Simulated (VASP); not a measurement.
# V2Re3 in VASP: work function with PBE

Aim: the work function of V2Re3 with PBE.

Program: VASP 6.6.1. These are calculated values, not measurements. Logs are shortened: lines on timing, memory, paths and dates and some standing lists are left out, and cuts for length are marked.

### Step 1. The cell of the first run

The cell holds a slab with vacuum, 5 atoms: a = 2.660 Å, b = 2.660 Å, c = 23.461 Å, α = 90.00°, β = 90.00°, γ = 110.57°.

### Step 2. Work function, PBE, collinear spin, ferromagnetic start (the (0 0 1) slab of VRe, cut from the database cell, not relaxed)

File INCAR:

```
SYSTEM = V2Re3
PREC = Accurate ; ENCUT = 520
EDIFF = 1E-6 ; ISMEAR = 0
SIGMA = 0.05 ; LREAL = .FALSE.
LASPH = .TRUE. ; NELM = 100
ALGO = Normal ; ISIF = 2
LWAVE = .FALSE. ; LCHARG = .TRUE.
ISPIN = 2 ; MAGMOM = 1 1 1 2 2
LORBIT = 11 ; LMAXMIX = 4
LDIPOL = .TRUE. ; IDIPOL = 3
DIPOL = 0.5 0.5 0.500 ; GGA = PE
LELF = .TRUE. ; LVHAR = .TRUE.
LVACPOTAV = .TRUE.
```

File KPOINTS:

```
Automatic mesh
0
G
  11 11 1
  0 0 0
```

File POSCAR:

```
V2Re3
1.0
    2.6601273107      0.0000000000      0.0000000000
   -0.9348261465      2.4904572642      0.0000000000
    0.0000000000      0.0000000000     23.4611406074
Re V
3 2
Direct
    0.0000000000      0.0000000000      0.3196775521
    0.0000000000      0.0000000000      0.5000000000
    0.0000000000      0.0000000000      0.6803224479
    0.5000000000      0.5000000000      0.4098387761
    0.5000000000      0.5000000000      0.5901612239
```

Potentials or basis: VASP PAW PBE potentials, release 64 (Re, V_sv).

Command:

```
$ cat potpaw_PBE.64/Re/POTCAR potpaw_PBE.64/V_sv/POTCAR > POTCAR
$ mpirun -np 1 vasp_std > vasp.out
```

OUTCAR:

```text
SYSTEM = V2Re3
   PREC = Accurate
   ENCUT = 520
   EDIFF = 1E-6
   ISMEAR = 0
   LREAL = .FALSE.
   LASPH = .TRUE.
   NELM = 100
   ISIF = 2
   ISPIN = 2
   LORBIT = 11
   GGA = PE

 ion  position               nearest neighbor table
   1  0.000  0.000  0.320-   4 2.60   4 2.60   4 3.04   4 3.04
   2  0.000  0.000  0.500-   4 2.60   5 2.60   4 2.60   5 2.60   4 3.04   5 3.04   4 3.04   5 3.04

   3  0.000  0.000  0.680-   5 2.60   5 2.60   5 3.04   5 3.04
   4  0.500  0.500  0.410-   2 2.60   2 2.60   1 2.60   1 2.60   2 3.04   2 3.04   1 3.04   1 3.04

   5  0.500  0.500  0.590-   2 2.60   2 2.60   3 2.60   3 2.60   2 3.04   2 3.04   3 3.04   3 3.04

  LATTYP: Found a base centered orthorhombic cell.
 ALAT       =     3.0296933000
 B/A-ratio  =     1.4434913254
 C/A-ratio  =     7.7437345250

  Lattice vectors:

 A1 = (   2.6601273107,   0.0000000000,   0.0000000000)
 A2 = (  -0.9348261465,   2.4904572642,   0.0000000000)
 A3 = (   0.0000000000,   0.0000000000,  23.4611406074)

Analysis of symmetry for initial positions (statically):
=====================================================================
 Subroutine PRICEL returns:
 Original cell was already a primitive cell.

 Routine SETGRP: Setting up the symmetry group for a
 base centered orthorhombic supercell.

 Subroutine GETGRP returns: Found  8 space group operations
 (whereof  8 operations were pure point group operations)
 out of a pool of  8 trial point group operations.

The static configuration has the point symmetry D_2h.

Analysis of symmetry for dynamics (positions and initial velocities):
=====================================================================
 Subroutine PRICEL returns:
 Original cell was already a primitive cell.

 Routine SETGRP: Setting up the symmetry group for a
 base centered orthorhombic supercell.

 Subroutine GETGRP returns: Found  8 space group operations
 (whereof  8 operations were pure point group operations)
 out of a pool of  8 trial point group operations.

The dynamic configuration has the point symmetry D_2h.

Analysis of structural, dynamic, and magnetic symmetry:
=====================================================================
 Subroutine PRICEL returns:
 Original cell was already a primitive cell.

 Routine SETGRP: Setting up the symmetry group for a
 base centered orthorhombic supercell.

[... 142 lines left out ...]
 Gauss-broadening in eV      SIGMA  =   0.05
  energy-cutoff  :      520.00
  volume of cell :      155.43
 maximum number of plane-waves:      4233
   NGX =  9   NGY =  9   NGZ = 87

 number of electron      46.9999996 magnetization       0.0001799

 number of electron      46.9999996 magnetization      -0.0001102

 dipolmoment           0.000000      0.000000     -0.000000 electrons x Angstroem

 Free energy of the ion-electron system (eV)
  ---------------------------------------------------
  ext. energy  EPLUGINS =         0.00000000
  ---------------------------------------------------
  free energy    TOTEN  =       -54.02474253 eV

  energy without entropy =      -54.01717507  energy(sigma->0) =      -54.02095880

 E-fermi :   1.5308     XC(G=0):  -6.9970

 val. band max:        1.5236772823   @ k =  -0.4545   0.1818   0.0000
 cond. band min:       1.5390702267   @ k =  -0.3636   0.2727   0.0000
 fundamental gap:      0.0153929445
 Fermi energy:         1.5307956784

 spin component 1

 k-point     1 :       0.0000    0.0000    0.0000
  band No.  band energies     occupation
      1     -62.9263      1.00000
      2     -62.9247      1.00000
      3     -36.8012      1.00000
      4     -36.7870      1.00000
      5     -36.5185      1.00000
      6     -36.5164      1.00000
[... 829 lines left out ...]
     31       2.3039      0.00000
     32       2.3377      0.00000

 [... further k-points ...]

 spin component 2

 k-point     1 :       0.0000    0.0000    0.0000
  band No.  band energies     occupation
      1     -62.9263      1.00000
      2     -62.9247      1.00000
      3     -36.8012      1.00000
      4     -36.7870      1.00000
      5     -36.5185      1.00000
      6     -36.5164      1.00000
[... 829 lines left out ...]
     31       2.3039      0.00000
     32       2.3377      0.00000

 [... further k-points ...]

------------------------ aborting loop because EDIFF is reached ----------------------------------------

  FORCE on cell =-STRESS in cart. coord.  units (eV):
  Direction    XX          YY          ZZ          XY          YZ          ZX
  --------------------------------------------------------------------------------------
  -------------------------------------------------------------------------------------
  Total       -3.8332150     -3.9746530     -2.2821280     -0.1884015      0.0000000      0.0000000
  in kB      -39.5132837    -40.9712454    -23.5244757     -1.9420677      0.0000000      0.0000000
  external PRESSURE =     -34.6696682 kB  Pullay stress =       0.0000000 kB

 VOLUME and BASIS-vectors are now :
 -----------------------------------------------------------------------------
  energy-cutoff  :      520.00
  volume of cell :      155.43
      direct lattice vectors                 reciprocal lattice vectors
     2.660127311  0.000000000  0.000000000     0.375921858  0.141107252  0.000000000
    -0.934826146  2.490457264  0.000000000     0.000000000  0.401532688  0.000000000
     0.000000000  0.000000000 23.461140607     0.000000000  0.000000000  0.042623674

 POSITION                                       TOTAL-FORCE (eV/Angst)
 -----------------------------------------------------------------------------------
      0.00000      0.00000      7.50000        -0.000000      0.000000      0.688809
      0.00000      0.00000     11.73057        -0.000000      0.000000      0.000000
      0.00000      0.00000     15.96114        -0.000000      0.000000     -0.688809
      0.86265      1.24523      9.61529         0.000000     -0.000000     -0.847733
      0.86265      1.24523     13.84586         0.000000      0.000000      0.847733
 -----------------------------------------------------------------------------------
    total drift:                               -0.000000      0.000000     -0.000000

  FREE ENERGIE OF THE ION-ELECTRON SYSTEM (eV)
  ---------------------------------------------------
  free  energy   TOTEN  =       -54.0247425251 eV

  energy  without entropy=      -54.0171750688  energy(sigma->0) =      -54.02095880

 vacuum level on the upper side and lower side of the slab         6.497         6.497

 total charge

# of ion       s       p       d       tot
------------------------------------------
    1        0.643   0.510   4.733   5.886
    2        0.652   0.659   4.847   6.158
    3        0.643   0.510   4.733   5.886
    4        2.311   6.257   3.065  11.633
    5        2.311   6.257   3.065  11.633
--------------------------------------------------
tot          6.560  14.193  20.444  41.197

 magnetization (x)

# of ion       s       p       d       tot
------------------------------------------
    1        0.000   0.000  -0.000  -0.000
    2        0.000   0.000  -0.000  -0.000
    3        0.000   0.000  -0.000  -0.000
    4       -0.000  -0.000   0.000   0.000
    5       -0.000  -0.000   0.000   0.000
--------------------------------------------------
tot          0.000   0.000  -0.000  -0.000
```

Wall time 8.2 min (1 thread of Intel Xeon 6975P-C (Granite Rapids), shared host); peak memory 0.48 GiB.

Results:

* Free energy: -54.0247 eV
* Largest force: 0.848 eV/Å
* Band gap on the k mesh: none (metal or under the smearing width)
* Net moment: 0.00 μB per cell
* Valence electrons inside the program's atomic spheres: Re 5.89, 6.16; V 11.63
* Work function of the upper face: 4.97 eV
* Work function of the lower face: 4.97 eV

Forces on the atoms (eV/Å):
```
Re   0.000  0.000  0.689
Re   0.000  0.000  0.000
Re   0.000  0.000 -0.689
V    0.000  0.000 -0.848
V    0.000  0.000  0.848
```

The run has no spin-orbit coupling, so splittings on Re are missing.
